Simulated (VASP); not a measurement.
# NbRu (Pm-3m) in VASP: vibrations by perturbation theory with PBEsol

Aim: the vibrations by perturbation theory of NbRu with PBEsol.

Everything below comes from runs of VASP 6.6.1. Logs are shortened: lines on timing, memory, paths and dates and some standing lists are left out, and cuts for length are marked.

### 1 The cell of the first run

The structure is cubic, space group Pm-3m (No. 221). The conventional cell has a = 3.142 Å, b = 3.142 Å, c = 3.142 Å, α = 90.00°, β = 90.00°, γ = 90.00°. Within 3.6 Å of Nb (site symmetry m-3m) lie 8 Ru at 2.72 Å and 6 Nb at 3.14 Å. Ru (site symmetry m-3m) has 8 Nb at 2.72 Å and 6 Ru at 3.14 Å within 3.6 Å.

### 2 Vibrations by perturbation theory, PBEsol

INCAR reads:

```
SYSTEM = NbRu
ALGO     = Normal         ! electronic algorithm
EDIFF    = 1E-8           ! SCF threshold, eV
ENCUT    = 500            ! plane-wave cutoff, eV
GGA      = PS             ! functional
GGA_COMPAT= .FALSE.      
IBRION   = 8              ! ionic algorithm
ISIF     = 2              ! what is computed and relaxed
ISMEAR   = -1             ! smearing method
LASPH    = .TRUE.         ! aspherical terms in the spheres
LCHARG   = .FALSE.        ! write CHGCAR
LREAL    = .FALSE.        ! projectors in reciprocal space
LWAVE    = .FALSE.        ! write WAVECAR
NBANDS   = 20             ! bands
NELM     = 120            ! most SCF steps
NSW      = 1              ! ionic steps
PREC     = Accurate       ! precision mode
SIGMA    = 0.15           ! smearing width, eV
```

KPOINTS reads:

```
k-points
0
G
  14 14 14
  0 0 0
```

POSCAR reads:

```
NbRu
1.0
    3.1421595216      0.0000000000      0.0000000000
    0.0000000000      3.1421595216      0.0000000000
    0.0000000000      0.0000000000      3.1421595216
Nb Ru
1 1
Direct
    0.0000000000      0.0000000000      0.0000000000
    0.5000000000      0.5000000000      0.5000000000
```

Potentials or basis: VASP PAW PBE potentials, release 64 (Nb_sv, Ru_pv).

Command:

```sh
> cat potpaw_PBE.64/Nb_sv/POTCAR potpaw_PBE.64/Ru_pv/POTCAR > POTCAR
> mpirun -np 1 vasp_std > vasp.out
```

OUTCAR:

```text
SYSTEM = NbRu
   EDIFF = 1E-8
   ENCUT = 500
   GGA = PS
   IBRION = 8
   ISIF = 2
   ISMEAR = -1
   LASPH = .TRUE.
   LREAL = .FALSE.
   NELM = 120
   NSW = 1
   PREC = Accurate

 ion  position               nearest neighbor table
   1  0.000  0.000  0.000-   2 2.72   2 2.72   2 2.72   2 2.72   2 2.72   2 2.72   2 2.72   2 2.72

   2  0.500  0.500  0.500-   1 2.72   1 2.72   1 2.72   1 2.72   1 2.72   1 2.72   1 2.72   1 2.72

  LATTYP: Found a simple cubic cell.
 ALAT       =     3.1421595216

  Lattice vectors:

 A1 = (   3.1421595216,   0.0000000000,   0.0000000000)
 A2 = (   0.0000000000,   3.1421595216,   0.0000000000)
 A3 = (   0.0000000000,   0.0000000000,   3.1421595216)

Analysis of symmetry for initial positions (statically):
=====================================================================
 Subroutine PRICEL returns:
 Original cell was already a primitive cell.

 Routine SETGRP: Setting up the symmetry group for a
 simple cubic supercell.

 Subroutine GETGRP returns: Found 48 space group operations
 (whereof 48 operations were pure point group operations)
 out of a pool of 48 trial point group operations.

The static configuration has the point symmetry O_h .

Analysis of symmetry for dynamics (positions and initial velocities):
=====================================================================
 Subroutine PRICEL returns:
 Original cell was already a primitive cell.

 Routine SETGRP: Setting up the symmetry group for a
 simple cubic supercell.

 Subroutine GETGRP returns: Found 48 space group operations
 (whereof 48 operations were pure point group operations)
 out of a pool of 48 trial point group operations.

The dynamic configuration has the point symmetry O_h .

 Subroutine INISYM returns: Found 48 space group operations
 (whereof 48 operations are pure point group operations),
 and found     1 'primitive' translations

----------------------------------------------------------------------------------------

                                     Primitive cell

  volume of cell :      31.0231

  direct lattice vectors                    reciprocal lattice vectors
     3.142159522  0.000000000  0.000000000     0.318252461  0.000000000  0.000000000
     0.000000000  3.142159522  0.000000000     0.000000000  0.318252461  0.000000000
     0.000000000  0.000000000  3.142159522     0.000000000  0.000000000  0.318252461

  length of vectors
     3.142159522  3.142159522  3.142159522     0.318252461  0.318252461  0.318252461

  position of ions in fractional coordinates (direct lattice)
     0.000000000  0.000000000  0.000000000
     0.500000000  0.500000000  0.500000000

  ion indices of the primitive-cell ions
   primitive index   ion index
                 1           1
                 2           2

----------------------------------------------------------------------------------------

 KPOINTS: k-points

Automatic generation of k-mesh.
 Grid dimensions read from file:
 generate k-points for:   14   14   14

 Generating k-lattice:

  Cartesian coordinates                     Fractional coordinates (reciprocal lattice)
     0.022732319  0.000000000  0.000000000     0.071428571  0.000000000  0.000000000
     0.000000000  0.022732319  0.000000000     0.000000000  0.071428571  0.000000000
     0.000000000  0.000000000  0.022732319     0.000000000  0.000000000  0.071428571

  Length of vectors
     0.022732319  0.022732319  0.022732319

  Shift w.r.t. Gamma in fractional coordinates (k-lattice)
[... 72 lines left out ...]
     AMIX_MAG =   1.60;   BMIX_MAG =  1.00
  volume/ion in A,a.u.               =      15.51       104.68
  Fermi-wavevector in a.u.,A,eV,Ry     =   1.563032  2.953702 33.239970  2.443069
  Thomas-Fermi vector in A             =   2.665863
   LORBIT       =      0    0 simple, 1 ext, 2 COOP (PROOUT), +10 PAW based schemes
   GGA     = PS    functional components
   LHFCALC =     F    Hartree Fock is set to
   AEXX    =    0.0000 exact exchange contribution
   IVDW    =     0    specifies the selected vdW correction
   LEPSILON=     F    determine dielectric tensor
   LRPA    =     F    only Hartree local field effects (RPA)
 non-spin polarized calculation
  energy-cutoff  :      500.00
  volume of cell :       31.02
 maximum number of plane-waves:       840
 NGX is ok and might be reduce to    24
   NGX = 11   NGY = 11   NGZ = 11

--------------------------------------- Ionic step        1  -------------------------------------------

 number of electron      26.9999994 magnetization

 Free energy of the ion-electron system (eV)
  ---------------------------------------------------
  ext. energy  EPLUGINS =         0.00000000
  ---------------------------------------------------
  free energy    TOTEN  =       -21.52812387 eV

  energy without entropy =      -21.33523789  energy(sigma->0) =      -21.43168088

 E-fermi :  12.7857     XC(G=0): -13.4560

 val. band max:       12.7843387943   @ k =   0.5000   0.2857   0.0714
 cond. band min:      12.7915622628   @ k =   0.4286   0.2857   0.0714
 fundamental gap:      0.0072234685
 Fermi energy:        12.7857444665

 k-point     1 :       0.0000    0.0000    0.0000
  band No.  band energies     occupation
      1     -42.6155      2.00000
      2     -30.2475      2.00000
      3     -30.2475      2.00000
      4     -30.2475      2.00000
      5     -18.4944      2.00000
      6     -18.4944      2.00000
[... 541 lines left out ...]
     19      18.3392      0.00000
     20      23.2127      0.00000

 [... further k-points ...]

------------------------ aborting loop because EDIFF is reached ----------------------------------------

  FORCE on cell =-STRESS in cart. coord.  units (eV):
  Direction    XX          YY          ZZ          XY          YZ          ZX
  --------------------------------------------------------------------------------------
  -------------------------------------------------------------------------------------
  Total       -0.0502540     -0.0502540     -0.0502540     -0.0000000     -0.0000000      0.0000000
  in kB       -2.5953532     -2.5953532     -2.5953532     -0.0000000     -0.0000000      0.0000000
  external PRESSURE =      -2.5953532 kB  Pullay stress =       0.0000000 kB

 VOLUME and BASIS-vectors are now :
 -----------------------------------------------------------------------------
  energy-cutoff  :      500.00
  volume of cell :       31.02
      direct lattice vectors                 reciprocal lattice vectors
     3.142159522  0.000000000  0.000000000     0.318252461  0.000000000  0.000000000
     0.000000000  3.142159522  0.000000000     0.000000000  0.318252461  0.000000000
     0.000000000  0.000000000  3.142159522     0.000000000  0.000000000  0.318252461

 POSITION                                       TOTAL-FORCE (eV/Angst)
 -----------------------------------------------------------------------------------
      0.00000      0.00000      0.00000         0.000000      0.000000      0.000000
      1.57108      1.57108      1.57108         0.000000      0.000000      0.000000
 -----------------------------------------------------------------------------------
    total drift:                                0.000000      0.000000     -0.000000

  FREE ENERGIE OF THE ION-ELECTRON SYSTEM (eV)
  ---------------------------------------------------
  free  energy   TOTEN  =       -21.5281238689 eV

  energy  without entropy=      -21.3352378883  energy(sigma->0) =      -21.43168088

[... ionic steps 2 to 3 ...]

--------------------------------------- Ionic step        4  -------------------------------------------

------------------------ aborting loop because EDIFF is reached ----------------------------------------

[... ionic steps 5 to 6 ...]

--------------------------------------- Ionic step        7  -------------------------------------------

 Free energy of the ion-electron system (eV)
  ---------------------------------------------------
  ---------------------------------------------------
  free energy    TOTEN  =        -0.66259964 eV

  energy without entropy =       -0.66259965

------------------------ aborting loop because EDIFF is reached ----------------------------------------

 INTERNAL STRAIN TENSOR  FOR ION    2  DIRECTION 1   (eV/Angst):
 -----------------------------------------------------------------------------
     0.10077 -0.00000  0.00000
     0.00000 -0.05079  0.00000
     0.00000  0.00000 -0.05079

 INTERNAL STRAIN TENSOR FOR ION    2 for displacements in x,y,z  (eV/Angst):
          X           Y           Z          XY          YZ          ZX
  --------------------------------------------------------------------------------
  x     0.00000     0.00000     0.00000     0.00000     0.00000     0.00000
  y     0.00000     0.00000     0.00000     0.00000     0.00000     0.00000
  z     0.00000     0.00000     0.00000     0.00000     0.00000     0.00000

 SECOND DERIVATIVES (NOT SYMMETRIZED)
 ------------------------------------
               1X          1Y          1Z          2X          2Y          2Z
  1X    -3.529141    0.000000   -0.000000    3.529141   -0.000000    0.000000
  1Y     0.000000   -3.529141    0.000000   -0.000000    3.529141   -0.000000
  1Z    -0.000000   -0.000000   -3.529141    0.000000    0.000000    3.529141
  2X     3.584646   -0.000000    0.000000   -3.584646    0.000000   -0.000000
  2Y     0.000000    3.584646   -0.000000   -0.000000   -3.584646    0.000000
  2Z    -0.000000    0.000000    3.584646    0.000000   -0.000000   -3.584646

 Eigenvectors and eigenvalues of the dynamical matrix
 ----------------------------------------------------

   1 f  =    4.236959 THz    26.621600 2PiTHz  141.329747 cm-1    17.522648 meV
             X         Y         Z           dx          dy          dz
      0.000000  0.000000  0.000000     0.719122   -0.000000    0.000000
      1.571080  1.571080  1.571080    -0.694883   -0.000000   -0.000000
[... 21 lines left out ...]
   6 f/i=    0.016520 THz     0.103797 2PiTHz    0.551040 cm-1     0.068320 meV
             X         Y         Z           dx          dy          dz
      0.000000  0.000000  0.000000     0.322319    0.422877   -0.447380
      1.571080  1.571080  1.571080     0.333562    0.437628   -0.462986

--------------------------------------------------------------------------------------------------------

 ELASTIC MODULI CONTR FROM IONIC RELAXATION (kBar)
 Direction    XX          YY          ZZ          XY          YZ          ZX
 --------------------------------------------------------------------------------
 XX           0.0000      0.0000      0.0000      0.0000      0.0000      0.0000
 YY           0.0000      0.0000      0.0000      0.0000      0.0000      0.0000
 ZZ           0.0000      0.0000      0.0000      0.0000      0.0000      0.0000
 XY           0.0000      0.0000      0.0000      0.0000      0.0000      0.0000
 YZ           0.0000      0.0000      0.0000      0.0000      0.0000      0.0000
 ZX           0.0000      0.0000      0.0000      0.0000      0.0000      0.0000
 --------------------------------------------------------------------------------
```

Run time: 14 min. Hardware: 1 thread of Intel Xeon 8259CL, shared host; peak memory 0.46 GiB.

Results:

* Highest phonon frequency at Γ: 141 cm⁻¹

Phonon frequencies in cm⁻¹ (negative: imaginary):
```csv
q point,frequencies
"(0.000, 0.000, 0.000)",-1 -1 -1 141 141 141
```

Caveat: the PAW data sets were made with another functional, which shifts forces and pressure a little.
